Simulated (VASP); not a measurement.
# LaBRh3 (Pm-3m) in VASP: notebook

LaBRh3 is run at these levels: r2SCAN; tasks: single point.

All numbers are computed with VASP 6.6.1; they aren't measurements. Logs are shortened: lines on timing, memory, paths and dates and some standing lists are left out, and cuts for length are marked.

## 1. The cell of the first run

It takes space group Pm-3m (No. 221, cubic). The conventional cell has a = 4.172 Å, b = 4.172 Å, c = 4.172 Å, α = 90.00°, β = 90.00°, γ = 90.00°. Within 3.9 Å of La (site symmetry m-3m) lie 12 Rh at 2.95 Å and 8 B at 3.61 Å. B (site symmetry m-3m) has 6 Rh at 2.09 Å within 2.8 Å. Rh (site symmetry 4/mmm) has 2 B at 2.09 Å within 2.8 Å.

## 2. Single point, r2SCAN

POSCAR

```
LaBRh3
1.0
    4.1720956300      0.0000000000      0.0000000000
    0.0000000000      4.1720956300      0.0000000000
    0.0000000000      0.0000000000      4.1720956300
La B Rh
1 1 3
Direct
    0.0000000000      0.0000000000      0.0000000000
    0.5000000000      0.5000000000      0.5000000000
    0.0000000000      0.5000000000      0.5000000000
    0.5000000000      0.0000000000      0.5000000000
    0.5000000000      0.5000000000      0.0000000000
```

INCAR.step1

```
SYSTEM = LaBRh3
  PREC = Accurate
  ENCUT = 520
  ISMEAR = -1
  SIGMA = 0.1
  LREAL = .False.
  LASPH = .True.
  NELM = 60
  NBANDS = 38
  GGA = PE
  ALGO = Normal
  EDIFF = 1E-4
  LWAVE = .True.
  LCHARG = .False.
```

INCAR.step2

```
SYSTEM = LaBRh3
  PREC = Accurate
  ENCUT = 520
  EDIFF = 1E-7
  ISMEAR = -1
  SIGMA = 0.1
  LREAL = .False.
  LASPH = .True.
  NELM = 60
  ALGO = Normal
  ISIF = 2
  LWAVE = .False.
  LCHARG = .False.
  METAGGA = R2SCAN
  LMIXTAU = .True.
  NBANDS = 38
  ISTART = 1
```

KPOINTS

```
Automatic mesh
0
Gamma
  8 8 8
  0 0 0
```

Potentials or basis: VASP PAW PBE potentials, release 64 (La, B, Rh_pv).

Command:

```
$ cat potpaw_PBE.64/La/POTCAR potpaw_PBE.64/B/POTCAR potpaw_PBE.64/Rh_pv/POTCAR > POTCAR
$ cp INCAR.step1 INCAR
$ mpirun -np 1 vasp_std > vasp.out
$ cp INCAR.step2 INCAR
$ mpirun -np 1 vasp_std > vasp.out
```

OUTCAR:

```text
SYSTEM = LaBRh3
   PREC = Accurate
   ENCUT = 520
   EDIFF = 1E-7
   ISMEAR = -1
   LREAL = .False.
   LASPH = .True.
   NELM = 60
   ISIF = 2
   METAGGA = R2SCAN
   ISTART = 1

 ion  position               nearest neighbor table
   1  0.000  0.000  0.000-   3 2.95   4 2.95   5 2.95   3 2.95   4 2.95   3 2.95   5 2.95   3 2.95
                             4 2.95   5 2.95   4 2.95   5 2.95
   2  0.500  0.500  0.500-   3 2.09   4 2.09   5 2.09   5 2.09   4 2.09   3 2.09
   3  0.000  0.500  0.500-   2 2.09   2 2.09   4 2.95   5 2.95   1 2.95   5 2.95   1 2.95   4 2.95
                             1 2.95   1 2.95   4 2.95   5 2.95   5 2.95   4 2.95
   4  0.500  0.000  0.500-   2 2.09   2 2.09   3 2.95   5 2.95   1 2.95   5 2.95   1 2.95   3 2.95
                             5 2.95   5 2.95   1 2.95   3 2.95   1 2.95   3 2.95
   5  0.500  0.500  0.000-   2 2.09   2 2.09   3 2.95   4 2.95   1 2.95   3 2.95   4 2.95   1 2.95
                             4 2.95   4 2.95   1 2.95   3 2.95   3 2.95   1 2.95

  LATTYP: Found a simple cubic cell.
 ALAT       =     4.1720956300

  Lattice vectors:

 A1 = (   4.1720956300,   0.0000000000,   0.0000000000)
 A2 = (   0.0000000000,   4.1720956300,   0.0000000000)
 A3 = (   0.0000000000,   0.0000000000,   4.1720956300)

Analysis of symmetry for initial positions (statically):
=====================================================================
 Subroutine PRICEL returns:
 Original cell was already a primitive cell.

 Routine SETGRP: Setting up the symmetry group for a
 simple cubic supercell.

 Subroutine GETGRP returns: Found 48 space group operations
 (whereof 48 operations were pure point group operations)
 out of a pool of 48 trial point group operations.

The static configuration has the point symmetry O_h .

Analysis of symmetry for dynamics (positions and initial velocities):
=====================================================================
 Subroutine PRICEL returns:
 Original cell was already a primitive cell.

 Routine SETGRP: Setting up the symmetry group for a
 simple cubic supercell.

 Subroutine GETGRP returns: Found 48 space group operations
 (whereof 48 operations were pure point group operations)
 out of a pool of 48 trial point group operations.

The dynamic configuration has the point symmetry O_h .

 Subroutine INISYM returns: Found 48 space group operations
 (whereof 48 operations are pure point group operations),
 and found     1 'primitive' translations

----------------------------------------------------------------------------------------

                                     Primitive cell

  volume of cell :      72.6211

  direct lattice vectors                    reciprocal lattice vectors
     4.172095630  0.000000000  0.000000000     0.239687699  0.000000000  0.000000000
     0.000000000  4.172095630  0.000000000     0.000000000  0.239687699  0.000000000
     0.000000000  0.000000000  4.172095630     0.000000000  0.000000000  0.239687699

  length of vectors
     4.172095630  4.172095630  4.172095630     0.239687699  0.239687699  0.239687699

  position of ions in fractional coordinates (direct lattice)
     0.000000000  0.000000000  0.000000000
     0.500000000  0.500000000  0.500000000
     0.000000000  0.500000000  0.500000000
     0.500000000  0.000000000  0.500000000
     0.500000000  0.500000000  0.000000000

  ion indices of the primitive-cell ions
   primitive index   ion index
                 1           1
                 2           2
                 3           3
                 4           4
                 5           5

----------------------------------------------------------------------------------------

 KPOINTS: Automatic mesh

Automatic generation of k-mesh.
 Grid dimensions read from file:
 generate k-points for:    8    8    8

 Generating k-lattice:

  Cartesian coordinates                     Fractional coordinates (reciprocal lattice)
     0.029960962  0.000000000  0.000000000     0.125000000  0.000000000  0.000000000
     0.000000000  0.029960962  0.000000000     0.000000000  0.125000000  0.000000000
     0.000000000  0.000000000  0.029960962     0.000000000  0.000000000  0.125000000

  Length of vectors
     0.029960962  0.029960962  0.029960962

  Shift w.r.t. Gamma in fractional coordinates (k-lattice)
     0.000000000  0.000000000  0.000000000

 Subroutine IBZKPT returns following result:
 ===========================================

 Found     35 irreducible k-points:

 Following reciprocal coordinates:
            Coordinates               Weight
  0.000000  0.000000  0.000000      1.000000
  0.125000  0.000000  0.000000      6.000000
  0.250000  0.000000  0.000000      6.000000
  0.375000  0.000000  0.000000      6.000000
  0.500000  0.000000  0.000000      3.000000
  0.125000  0.125000  0.000000     12.000000
[... 16 lines left out ...]
  0.375000  0.375000  0.125000     24.000000
  0.500000  0.375000  0.125000     24.000000
 [... further k-points ...]
   k-points           NKPTS =     35   k-points in BZ     NKDIM =     35   number of bands    NBANDS=     38
   number of dos      NEDOS =    301   number of ions     NIONS =      5
   total plane-waves  NPLWV =  32768
   dimension x,y,z NGX =    32 NGY =   32 NGZ =   32
   dimension x,y,z NGXF=    64 NGYF=   64 NGZF=   64
   ions per type =               1   1   3
   NGX,Y,Z   is equivalent  to a cutoff of  12.75, 12.75, 12.75 a.u.
   NGXF,Y,Z  is equivalent  to a cutoff of  25.50, 25.50, 25.50 a.u.
 SYSTEM =  LaBRh3
   PREC   = accura    normal or accurate (medium, high low for compatibility)
   ISTART =      1    job   : 0-new  1-cont  2-samecut
   ICHARG =      0    charge: 1-file 2-atom 10-const
   ISPIN  =      1    spin polarized calculation?
   LNONCOLLINEAR =      F non collinear calculations
   LSORBIT =      F    spin-orbit coupling
   LASPH  =      T    aspherical Exc in radial PAW
   ENCUT  =  520.0 eV  38.22 Ry    6.18 a.u.   7.76  7.76  7.76*2*pi/ulx,y,z
   NELM   =     60;   NELMIN=  2; NELMDL=  0     # of ELM steps
   EDIFF  = 0.1E-06   stopping-criterion for ELM
   LREAL  =      F    real-space projection
   EDIFFG = 0.1E-05   stopping-criterion for IOM
   NSW    =      0    number of steps for IOM
   IBRION =     -1    ionic relax: 0-MD 1-quasi-New 2-CG
   NFREE  =      0    steps in history (QN), initial steepest desc. (CG)
   ISIF   =      2    stress and relaxation
   ISYM   =      2    0-nonsym 1-usesym 2-fastsym
   POTIM  = 0.5000    time-step for ionic-motion
   TEBEG  =    0.0;   TEEND  =   0.0 temperature during run
   PSTRESS=    0.0 pullay stress
   NELECT =      59.0000    total number of electrons
   NUPDOWN=      -1.0000    fix difference up-down
   EMIN   =  10.00;   EMAX   =-10.00  energy-range for DOS
   EFERMI =   0.00;   METHOD = LEGACY
   ISMEAR =    -1;   SIGMA  =   0.10  broadening in eV -4-tet -1-fermi 0-gaus
   EFERMI_NEDOS =   21; number of points for ismear=-14 and -15
   IALGO  =     38    algorithm
   IMIX   =      4    mixing-type and parameters
     AMIX     =   0.40;   BMIX     =  1.00
     AMIX_MAG =   1.60;   BMIX_MAG =  1.00
  volume/ion in A,a.u.               =      14.52        98.01
  Fermi-wavevector in a.u.,A,eV,Ry     =   1.527582  2.886712 31.749294  2.333507
  Thomas-Fermi vector in A             =   2.635459
   LORBIT       =      0    0 simple, 1 ext, 2 COOP (PROOUT), +10 PAW based schemes
   METAGGA = R2SCAN    functional components
   LHFCALC =     F    Hartree Fock is set to
   AEXX    =    0.0000 exact exchange contribution
   IVDW    =     0    specifies the selected vdW correction
   LEPSILON=     F    determine dielectric tensor
   LRPA    =     F    only Hartree local field effects (RPA)
 non-spin polarized calculation
  energy-cutoff  :      520.00
  volume of cell :       72.62
 maximum number of plane-waves:      1980
 NGX is ok and might be reduce to    32
   NGX = 15   NGY = 15   NGZ = 15

 number of electron      59.0000002 magnetization

 Free energy of the ion-electron system (eV)
  ---------------------------------------------------
  ext. energy  EPLUGINS =         0.00000000
  ---------------------------------------------------
  free energy    TOTEN  =      -113.07063934 eV

  energy without entropy =     -112.97660414  energy(sigma->0) =     -113.02362174

 E-fermi :  11.1429     XC(G=0): -13.8826

 val. band max:       11.1387699249   @ k =   0.5000   0.3750   0.3750
 cond. band min:      11.1450112436   @ k =   0.2500   0.2500   0.1250
 fundamental gap:      0.0062413188
 Fermi energy:        11.1428988292

 k-point     1 :       0.0000    0.0000    0.0000
  band No.  band energies     occupation
      1     -36.6862      2.00000
      2     -36.6862      2.00000
      3     -36.6862      2.00000
      4     -36.2160      2.00000
      5     -36.2160      2.00000
      6     -36.2160      2.00000
[... 30 lines left out ...]
     37      15.2999      0.00000
     38      15.3322      0.00000

 k-point     2 :       0.1250    0.0000    0.0000
  band No.  band energies     occupation
      1     -36.6841      2.00000
      2     -36.6841      2.00000
      3     -36.6822      2.00000
      4     -36.2208      2.00000
      5     -36.2170      2.00000
      6     -36.2170      2.00000
[... 30 lines left out ...]
     37      15.2431      0.00000
     38      15.3718      0.00000

 k-point     3 :       0.2500    0.0000    0.0000
  band No.  band energies     occupation
      1     -36.6791      2.00000
      2     -36.6791      2.00000
      3     -36.6721      2.00000
      4     -36.2328      2.00000
      5     -36.2210      2.00000
      6     -36.2210      2.00000
[... 30 lines left out ...]
     37      15.3286      0.00000
[... 781 lines left out ...]
 k-point    23 :       0.3750    0.3750    0.1250
  band No.  band energies     occupation
      1     -36.7725      2.00000
      2     -36.6364      2.00000
      3     -36.5692      2.00000
      4     -36.3120      2.00000
      5     -36.2611      2.00000
      6     -36.2601      2.00000
[... 30 lines left out ...]
     37      15.3016      0.00000
     38      15.3914      0.00000

 k-point    24 :       0.5000    0.3750    0.1250
  band No.  band energies     occupation
      1     -36.7789      2.00000
      2     -36.6343      2.00000
      3     -36.5600      2.00000
      4     -36.3190      2.00000
      5     -36.2655      2.00000
      6     -36.2606      2.00000
[... 30 lines left out ...]
     37      15.3096      0.00000
     38      15.4043      0.00000

 [... further k-points ...]

------------------------ aborting loop because EDIFF is reached ----------------------------------------

  FORCE on cell =-STRESS in cart. coord.  units (eV):
  Direction    XX          YY          ZZ          XY          YZ          ZX
  --------------------------------------------------------------------------------------
  -------------------------------------------------------------------------------------
  Total        5.8146919      5.8146919      5.8146919      0.0000000      0.0000000      0.0000000
  in kB      128.2846015    128.2846015    128.2846015      0.0000000      0.0000000      0.0000000
  external PRESSURE =     128.2846015 kB  Pullay stress =       0.0000000 kB

 VOLUME and BASIS-vectors are now :
 -----------------------------------------------------------------------------
  energy-cutoff  :      520.00
  volume of cell :       72.62
      direct lattice vectors                 reciprocal lattice vectors
     4.172095630  0.000000000  0.000000000     0.239687699  0.000000000  0.000000000
     0.000000000  4.172095630  0.000000000     0.000000000  0.239687699  0.000000000
     0.000000000  0.000000000  4.172095630     0.000000000  0.000000000  0.239687699

 POSITION                                       TOTAL-FORCE (eV/Angst)
 -----------------------------------------------------------------------------------
      0.00000      0.00000      0.00000         0.000000      0.000000      0.000000
      2.08605      2.08605      2.08605         0.000000      0.000000      0.000000
      0.00000      2.08605      2.08605         0.000000      0.000000      0.000000
      2.08605      0.00000      2.08605         0.000000      0.000000      0.000000
      2.08605      2.08605      0.00000         0.000000      0.000000      0.000000
 -----------------------------------------------------------------------------------
    total drift:                                0.000000     -0.000000     -0.000000

  FREE ENERGIE OF THE ION-ELECTRON SYSTEM (eV)
  ---------------------------------------------------
  free  energy   TOTEN  =      -113.0706393416 eV

  energy  without entropy=     -112.9766041351  energy(sigma->0) =     -113.02362174
```

Run time: 7.6 min. Hardware: 1 thread of Oxide Virtual Turin-like, shared host; peak memory 0.23 GiB.

Results:

| Item | Value |
| --- | --- |
| Free energy | -113.0706 eV |
| Pressure | 12.8 GPa |
| Band gap on the k mesh | zero (an odd number of electrons rules out a gap without spin polarisation) |

Caveat: the cell stands under pressure; the PAW data sets were made with another functional, which shifts forces and pressure a little; spin-orbit coupling is left out, which moves the levels of the heavy elements.

[end of part 1 of 2]
